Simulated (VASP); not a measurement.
# DySb (Fm-3m) in VASP: notebook, part 2 of 2

VASP 6.6.1.

### Step 3. Electric field gradients, LDA, collinear spin, ferromagnetic start

INCAR

```
SYSTEM = DySb
PREC = Accurate ; ENCUT = 520
EDIFF = 1E-8 ; ISMEAR = -1
SIGMA = 0.05 ; LREAL = .FALSE.
LASPH = .TRUE. ; NELM = 150
ALGO = Normal ; ISIF = 2
LWAVE = .FALSE. ; LCHARG = .FALSE.
ISPIN = 2 ; MAGMOM = 5 0
LORBIT = 11 ; LMAXMIX = 6
GGA = CA ; LEFG = .TRUE.
NBANDS = 24
```

KPOINTS

```
regular mesh
0
G
  12 12 12
  0 0 0
```

POSCAR

```
DySb
1.0
    0.0000000000      3.0765000000      3.0765000000
    3.0765000000      0.0000000000      3.0765000000
    3.0765000000      3.0765000000      0.0000000000
Dy Sb
1 1
Direct
    0.0000000000      0.0000000000      0.0000000000
    0.5000000000      0.5000000000      0.5000000000
```

Potentials or basis: VASP PAW PBE potentials, release 64 (Dy, Sb).

Started as:

```bash
$ cat potpaw_PBE.64/Dy/POTCAR potpaw_PBE.64/Sb/POTCAR > POTCAR
$ mpirun -np 1 vasp_std > vasp.out
```

OUTCAR:

```text
SYSTEM = DySb
   PREC = Accurate
   ENCUT = 520
   EDIFF = 1E-8
   ISMEAR = -1
   LREAL = .FALSE.
   LASPH = .TRUE.
   NELM = 150
   ISIF = 2
   ISPIN = 2
   LORBIT = 11
   GGA = CA

 ion  position               nearest neighbor table
   1  0.000  0.000  0.000-   2 3.08   2 3.08   2 3.08   2 3.08   2 3.08   2 3.08
   2  0.500  0.500  0.500-   1 3.08   1 3.08   1 3.08   1 3.08   1 3.08   1 3.08

  LATTYP: Found a face centered cubic cell.
 ALAT       =     6.1530000000

  Lattice vectors:

 A1 = (   0.0000000000,   3.0765000000,   3.0765000000)
 A2 = (   3.0765000000,   0.0000000000,   3.0765000000)
 A3 = (   3.0765000000,   3.0765000000,   0.0000000000)

Analysis of symmetry for initial positions (statically):
=====================================================================
 Subroutine PRICEL returns:
 Original cell was already a primitive cell.

 Routine SETGRP: Setting up the symmetry group for a
 face centered cubic supercell.

 Subroutine GETGRP returns: Found 48 space group operations
 (whereof 48 operations were pure point group operations)
 out of a pool of 48 trial point group operations.

The static configuration has the point symmetry O_h .

Analysis of symmetry for dynamics (positions and initial velocities):
=====================================================================
 Subroutine PRICEL returns:
[... 1485 lines left out ...]
  --------------------------------------------------------------------------------------
  -------------------------------------------------------------------------------------
  Total       -0.6930729     -0.6930729     -0.6930729      0.0000000      0.0000000      0.0000000
  in kB      -19.0672803    -19.0672803    -19.0672803      0.0000000      0.0000000      0.0000000
  external PRESSURE =     -19.0672803 kB  Pullay stress =       0.0000000 kB

 VOLUME and BASIS-vectors are now :
 -----------------------------------------------------------------------------
  energy-cutoff  :      520.00
  volume of cell :       58.24
      direct lattice vectors                 reciprocal lattice vectors
     0.000000000  3.076500000  3.076500000    -0.162522347  0.162522347  0.162522347
     3.076500000  0.000000000  3.076500000     0.162522347 -0.162522347  0.162522347
     3.076500000  3.076500000  0.000000000     0.162522347  0.162522347 -0.162522347

 POSITION                                       TOTAL-FORCE (eV/Angst)
 -----------------------------------------------------------------------------------
      0.00000      0.00000      0.00000        -0.000000      0.000000      0.000000
      3.07650      3.07650      3.07650         0.000000     -0.000000     -0.000000
 -----------------------------------------------------------------------------------
    total drift:                                0.000000     -0.000000     -0.000000

  FREE ENERGIE OF THE ION-ELECTRON SYSTEM (eV)
  ---------------------------------------------------
  free  energy   TOTEN  =       -14.9556471093 eV

  energy  without entropy=      -14.8563966458  energy(sigma->0) =      -14.90602188

 Electric field gradients (V/A^2)
---------------------------------------------------------------------
 ion       V_xx      V_yy      V_zz      V_xy      V_xz      V_yz
---------------------------------------------------------------------
   1       0.000    -0.000    -0.000    -0.004    -0.004    -0.004
   2      -0.000    -0.000    -0.000     0.000     0.000     0.000
---------------------------------------------------------------------

 Electric field gradients after diagonalization (V/A^2)
 (convention: |V_zz| > |V_xx| > |V_yy|)
----------------------------------------------------------------------
 ion       V_xx      V_yy      V_zz     asymmetry (V_yy - V_xx)/ V_zz
----------------------------------------------------------------------
   1       0.004     0.004    -0.007       0.000
   2      -0.000    -0.000     0.000       0.000
----------------------------------------------------------------------

           NMR quadrupolar parameters

 Cq : quadrupolar parameter    Cq=e*Q*V_zz/h
 eta: asymmetry parameters     (V_yy - V_xx)/ V_zz
 Q  : nuclear electric quadrupole moment in mb (millibarn)
----------------------------------------------------------------------
 ion       Cq(MHz)       eta       Q (mb)
----------------------------------------------------------------------
   1      -0.000       0.000       1.000
   2       0.000       0.000       1.000
----------------------------------------------------------------------

 total charge

# of ion       s       p       d       f       tot
--------------------------------------------------
    1        2.088   5.809   0.547   9.231  17.675
    2        1.137   1.438   0.013   0.000   2.588
--------------------------------------------------
tot          3.226   7.247   0.560   9.231  20.263

 magnetization (x)

# of ion       s       p       d       f       tot
--------------------------------------------------
    1        0.005  -0.049   0.055   4.647   4.658
    2       -0.003   0.007   0.001   0.000   0.006
--------------------------------------------------
tot          0.002  -0.042   0.056   4.647   4.664
```

OSZICAR:

```text
N       E                     dE             d eps       ncg     rms          rms(c)
DAV:   1     0.135069046187E+03    0.13507E+03   -0.87643E+03 10072   0.500E+03
DAV:   2     0.545388869700E+01   -0.12962E+03   -0.11920E+03 10072   0.477E+02
[... 23 lines left out ...]
DAV:  26    -0.149556482390E+02   -0.32404E-05   -0.24211E-06 10048   0.552E-02    0.634E-02
DAV:  27    -0.149556472416E+02    0.99743E-06   -0.23709E-06 10512   0.528E-02    0.665E-02
DAV:  28    -0.149556471264E+02    0.11519E-06   -0.10348E-06 11000   0.368E-02    0.398E-02
DAV:  29    -0.149556469383E+02    0.18813E-06   -0.34628E-07 12360   0.856E-03    0.420E-02
DAV:  30    -0.149556470666E+02   -0.12831E-06   -0.22952E-07  9456   0.159E-02    0.162E-02
DAV:  31    -0.149556471023E+02   -0.35738E-07   -0.53104E-08  9000   0.478E-03    0.420E-03
DAV:  32    -0.149556471093E+02   -0.69513E-08   -0.16991E-08  4864   0.294E-03
   1 F= -.14955647E+02 E0= -.14906022E+02  d E =-.992505E-01  mag=     4.8166
```

It took 3.3 min on 1 thread of Intel Xeon 6975P-C (Granite Rapids), shared host; peak memory 0.29 GiB.

Results:

```yaml
Free_energy: -14.9556 eV
Pressure: -1.9 GPa
Net_moment: 4.82 μB per cell
Site_moments: Dy +4.66; Sb +0.01 μB
Largest_electric_field_gradient_by_atom: zero within the noise of the run
Valence_electrons_inside_the_program's_atomic_spheres: Dy 17.68; Sb 2.59
```

Levels at points of the mesh, in eV from the Fermi level:
Spin up:
```
           k point  band 11  band 12  band 13  band 14  band 15  band 16  band 17  band 18  band 19  band 20
(0.00, 0.00, 0.00)    -2.98    -2.98     1.35     1.35     1.35     1.65     1.65     1.65     2.40     2.40
(0.50, 0.00, 0.00)    -3.01    -3.01    -2.97    -1.41    -1.41     3.72     3.72     3.85     4.03     6.90
(0.50, 0.50, 0.00)    -3.03    -3.01    -2.36    -0.12    -0.12    -0.02     3.14     3.36     4.52     4.52
```
Spin down:
```csv
k point,band 6,band 7,band 8,band 9,band 10,band 11,band 12,band 13,band 14,band 15
"(0.00, 0.00, 0.00)",-0.24,-0.24,-0.24,-0.02,-0.02,-0.02,0.28,1.80,1.80,1.80
"(0.50, 0.00, 0.00)",-3.81,-1.25,-1.25,-0.09,-0.09,-0.02,0.14,0.19,0.19,0.35
"(0.50, 0.50, 0.00)",-2.20,-0.62,-0.62,-0.08,0.07,0.07,0.17,0.21,0.37,0.64
```

Caveat: the magnetic or orbital state may not be the lowest; the PAW data sets were made with another functional, which shifts forces and pressure a little; spin-orbit coupling is left out, which moves the levels of the heavy elements; semilocal functionals describe open f shells poorly, which spoils levels, moments and volumes. The state reached can hang on the start; a lower one may exist.
